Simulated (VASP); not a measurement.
# NiS (P6_3/mmc) in VASP: single point with r2SCAN

Aim: the single point of NiS with r2SCAN.

Everything below comes from runs of VASP 6.6.1. Logs are shortened: lines on timing, memory, paths and dates and some standing lists are left out, and cuts for length are marked.

## (1) The crystal as given

The structure is hexagonal, space group P6_3/mmc (No. 194). The conventional cell has a = 3.425 Å, b = 3.425 Å, c = 5.340 Å, α = 90.00°, β = 90.00°, γ = 120.00°. Ni (site symmetry -3m) is surrounded by 6 S at 2.39 Å and 2 Ni at 2.67 Å. Around S (site symmetry -6m2) lie 6 Ni at 2.39 Å.

## (2) Single point, r2SCAN, collinear spin, typed start

Input file POSCAR:

```
NiS
1.0
    3.4250013000      0.0000000000      0.0000000000
   -1.7125006500      2.9661381300      0.0000000000
    0.0000000000      0.0000000000      5.3400000000
Ni S
2 2
Direct
    0.0000000000      0.0000000000      0.0000000000
    0.0000000000      0.0000000000      0.5000000000
    0.3333333300      0.6666666700      0.2500000000
    0.6666666700      0.3333333300      0.7500000000
```

Input file INCAR.step1:

```
SYSTEM = NiS
PREC = Accurate
ENCUT = 520
ISMEAR = 0
SIGMA = 0.1
LREAL = .False.
LASPH = .True.
NELM = 150
ISPIN = 2
MAGMOM = 2 2 0 0
LMAXMIX = 4
NBANDS = 28
GGA = PE
ALGO = Normal
EDIFF = 1E-4
LWAVE = .True.
LCHARG = .False.
```

Input file INCAR.step2:

```
SYSTEM = NiS
PREC = Accurate
ENCUT = 520
EDIFF = 1E-6
ISMEAR = 0
SIGMA = 0.1
LREAL = .False.
LASPH = .True.
NELM = 150
ALGO = Normal
ISIF = 2
LWAVE = .False.
LCHARG = .True.
ISPIN = 2
MAGMOM = 2 2 0 0
LORBIT = 11
LMAXMIX = 4
METAGGA = R2SCAN
LMIXTAU = .True.
LELF = .True.
LVHAR = .True.
NBANDS = 28
ISTART = 1
```

Input file KPOINTS:

```
regular mesh
0
Gamma
  8 8 4
  0 0 0
```

Potentials or basis: VASP PAW PBE potentials, release 64 (Ni, S).

On the command line:

```console
$ cat potpaw_PBE.64/Ni/POTCAR potpaw_PBE.64/S/POTCAR > POTCAR
$ cp INCAR.step1 INCAR
$ mpirun -np 1 vasp_std > vasp.out
$ cp INCAR.step2 INCAR
$ mpirun -np 1 vasp_std > vasp.out
```

OUTCAR:

```text
SYSTEM = NiS
   PREC = Accurate
   ENCUT = 520
   EDIFF = 1E-6
   ISMEAR = 0
   LREAL = .False.
   LASPH = .True.
   NELM = 150
   ISIF = 2
   ISPIN = 2
   LORBIT = 11
   METAGGA = R2SCAN
   ISTART = 1

 ion  position               nearest neighbor table
   1  0.000  0.000  0.000-   3 2.39   4 2.39   3 2.39   4 2.39   4 2.39   3 2.39   2 2.67   2 2.67

   2  0.000  0.000  0.500-   3 2.39   4 2.39   3 2.39   4 2.39   4 2.39   3 2.39   1 2.67   1 2.67

   3  0.333  0.667  0.250-   1 2.39   2 2.39   1 2.39   2 2.39   1 2.39   2 2.39
   4  0.667  0.333  0.750-   1 2.39   2 2.39   1 2.39   2 2.39   1 2.39   2 2.39

  LATTYP: Found a hexagonal cell.
 ALAT       =     3.4250013000
 C/A-ratio  =     1.5591234958

  Lattice vectors:

 A1 = (   3.4250013000,   0.0000000000,   0.0000000000)
 A2 = (  -1.7125006500,   2.9661381300,   0.0000000000)
 A3 = (   0.0000000000,   0.0000000000,   5.3400000000)

Analysis of symmetry for initial positions (statically):
=====================================================================
 Subroutine PRICEL returns:
 Original cell was already a primitive cell.

 Routine SETGRP: Setting up the symmetry group for a
 hexagonal supercell.

 Subroutine GETGRP returns: Found 24 space group operations
 (whereof 12 operations were pure point group operations)
 out of a pool of 24 trial point group operations.

The static configuration has the point symmetry D_3d.
 The point group associated with its full space group is D_6h.

Analysis of symmetry for dynamics (positions and initial velocities):
=====================================================================
 Subroutine PRICEL returns:
 Original cell was already a primitive cell.

 Routine SETGRP: Setting up the symmetry group for a
 hexagonal supercell.

 Subroutine GETGRP returns: Found 24 space group operations
 (whereof 12 operations were pure point group operations)
 out of a pool of 24 trial point group operations.

The dynamic configuration has the point symmetry D_3d.
 The point group associated with its full space group is D_6h.

Analysis of structural, dynamic, and magnetic symmetry:
=====================================================================
 Subroutine PRICEL returns:
 Original cell was already a primitive cell.

 Routine SETGRP: Setting up the symmetry group for a
 hexagonal supercell.

 Subroutine GETGRP returns: Found 24 space group operations
 (whereof 12 operations were pure point group operations)
 out of a pool of 24 trial point group operations.

The overall configuration has the point symmetry D_3d.
 The point group associated with its full space group is D_6h.

[... 127 lines left out ...]
   METAGGA = R2SCAN    functional components
   LHFCALC =     F    Hartree Fock is set to
   AEXX    =    0.0000 exact exchange contribution
   IVDW    =     0    specifies the selected vdW correction
   LEPSILON=     F    determine dielectric tensor
   LRPA    =     F    only Hartree local field effects (RPA)
 spin polarized calculation
 Gauss-broadening in eV      SIGMA  =   0.10
  energy-cutoff  :      520.00
  volume of cell :       54.25
 maximum number of plane-waves:      1484
 NGX is ok and might be reduce to    28
   NGX = 13   NGY = 13   NGZ = 19

 number of electron      31.9999984 magnetization      -0.0058630

 Free energy of the ion-electron system (eV)
  ---------------------------------------------------
  ext. energy  EPLUGINS =         0.00000000
  ---------------------------------------------------
  free energy    TOTEN  =       -41.32895755 eV

  energy without entropy =      -41.31518946  energy(sigma->0) =      -41.32207350

 E-fermi :   8.5233     XC(G=0): -12.4536

 val. band max:        8.5150159005   @ k =   0.2500   0.2500   0.0000
 cond. band min:       8.5283823329   @ k =   0.1250   0.0000   0.5000
 fundamental gap:      0.0133664324
 Fermi energy:         8.5233062796

 spin component 1

 k-point     1 :       0.0000    0.0000    0.0000
  band No.  band energies     occupation
      1      -7.9775      1.00000
      2      -5.6709      1.00000
      3       0.4713      1.00000
      4       3.5541      1.00000
      5       3.5542      1.00000
      6       5.1900      1.00000
[... 733 lines left out ...]
     27      21.9303      0.00000
     28      21.9303      0.00000

 [... further k-points ...]

 spin component 2

 k-point     1 :       0.0000    0.0000    0.0000
  band No.  band energies     occupation
      1      -7.9780      1.00000
      2      -5.6716      1.00000
      3       0.4712      1.00000
      4       3.5516      1.00000
      5       3.5516      1.00000
      6       5.1889      1.00000
[... 733 lines left out ...]
     27      21.9296      0.00000
     28      21.9296      0.00000

 [... further k-points ...]
[... 5 lines left out ...]
  --------------------------------------------------------------------------------------
  -------------------------------------------------------------------------------------
  Total       -1.1197191     -1.1197191     -1.8823287      0.0000000      0.0000000      0.0000000
  in kB      -33.0693974    -33.0693973    -55.5920470      0.0000000      0.0000000      0.0000000
  external PRESSURE =     -40.5769473 kB  Pullay stress =       0.0000000 kB

 VOLUME and BASIS-vectors are now :
 -----------------------------------------------------------------------------
  energy-cutoff  :      520.00
  volume of cell :       54.25
      direct lattice vectors                 reciprocal lattice vectors
     3.425001300  0.000000000  0.000000000     0.291970692  0.168569358  0.000000000
    -1.712500650  2.966138130  0.000000000     0.000000000  0.337138716  0.000000000
     0.000000000  0.000000000  5.340000000     0.000000000  0.000000000  0.187265918

 POSITION                                       TOTAL-FORCE (eV/Angst)
 -----------------------------------------------------------------------------------
      0.00000      0.00000      0.00000        -0.000000      0.000000     -0.000000
      0.00000      0.00000      2.67000        -0.000000      0.000000     -0.000000
     -0.00000      1.97743      1.33500        -0.000000     -0.000000      0.000000
      1.71250      0.98871      4.00500         0.000000      0.000000      0.000000
 -----------------------------------------------------------------------------------
    total drift:                               -0.000000      0.000000      0.000000

  FREE ENERGIE OF THE ION-ELECTRON SYSTEM (eV)
  ---------------------------------------------------
  free  energy   TOTEN  =       -41.3289575473 eV

  energy  without entropy=      -41.3151894597  energy(sigma->0) =      -41.32207350

 total charge

# of ion       s       p       d       tot
------------------------------------------
    1        0.379   0.454   8.423   9.256
    2        0.379   0.454   8.423   9.256
    3        1.342   2.328   0.000   3.671
    4        1.342   2.328   0.000   3.671
--------------------------------------------------
tot          3.442   5.564  16.847  25.853

 magnetization (x)

# of ion       s       p       d       tot
------------------------------------------
    1       -0.000  -0.000  -0.003  -0.003
    2       -0.000  -0.000  -0.003  -0.003
    3       -0.000  -0.000   0.000  -0.000
    4       -0.000  -0.000   0.000  -0.000
--------------------------------------------------
tot         -0.000  -0.001  -0.005  -0.006
```

OUTCAR.step1:

```text
SYSTEM = NiS
   PREC = Accurate
   ENCUT = 520
   ISMEAR = 0
   LREAL = .False.
   LASPH = .True.
   NELM = 150
[... 1746 lines left out ...]
      0.00000      0.00000      2.67000        -0.000000     -0.000000     -0.000000
     -0.00000      1.97743      1.33500        -0.000000      0.000000     -0.000000
      1.71250      0.98871      4.00500         0.000000     -0.000000      0.000000
 -----------------------------------------------------------------------------------
    total drift:                               -0.000000      0.000000      0.000000

  FREE ENERGIE OF THE ION-ELECTRON SYSTEM (eV)
  ---------------------------------------------------
  free  energy   TOTEN  =       -20.2886631961 eV

  energy  without entropy=      -20.2760587270  energy(sigma->0) =      -20.28236096
```

OSZICAR.step1:

```text
N       E                     dE             d eps       ncg     rms          rms(c)
DAV:   1     0.225846428902E+03    0.22585E+03   -0.14017E+04  3384   0.132E+03
DAV:   2    -0.717569437970E-01   -0.22592E+03   -0.20693E+03  3420   0.296E+02
DAV:   3    -0.214669078409E+02   -0.21395E+02   -0.20261E+02  3980   0.969E+01
DAV:   4    -0.221232560261E+02   -0.65635E+00   -0.65232E+00  3992   0.164E+01
DAV:   5    -0.221409869155E+02   -0.17731E-01   -0.17725E-01  4420   0.284E+00    0.213E+01
DAV:   6    -0.248886440518E+02   -0.27477E+01   -0.24154E+01  4216   0.910E+01    0.287E+01
DAV:   7    -0.201052605890E+02    0.47834E+01   -0.93480E+00  4144   0.671E+01    0.829E+00
DAV:   8    -0.202606339040E+02   -0.15537E+00   -0.88854E-01  4516   0.912E+00    0.326E+00
DAV:   9    -0.202866070824E+02   -0.25973E-01   -0.71799E-02  4772   0.298E+00    0.124E+00
DAV:  10    -0.202884153903E+02   -0.18083E-02   -0.49076E-03  4952   0.772E-01    0.355E-01
DAV:  11    -0.202885951241E+02   -0.17973E-03   -0.95127E-04  4364   0.265E-01    0.215E-01
DAV:  12    -0.202886631961E+02   -0.68072E-04   -0.21596E-04  2676   0.148E-01
   1 F= -.20288663E+02 E0= -.20282361E+02  d E =-.126045E-01  mag=    -0.0048
```

Wall time 4.1 min (1 thread of Intel Xeon Platinum 8488C (Sapphire Rapids), shared host); peak memory 0.24 GiB.

What came out:

```
Free energy                                           : -41.3290 eV
Pressure                                              : -4.1 GPa
Band gap on the k mesh                                : none (metal or under the smearing width)
Net moment                                            : -0.01 μB per cell
Valence electrons inside the program's atomic spheres : Ni 9.26; S 3.67
```

Caveat: the starting moments collapsed, and a magnetic state may lie lower; the PAW data sets were made with another functional, which shifts forces and pressure a little. With open d or f shells a metallic result of r2SCAN can be an artefact of self-interaction; +U or a hybrid may open a gap.
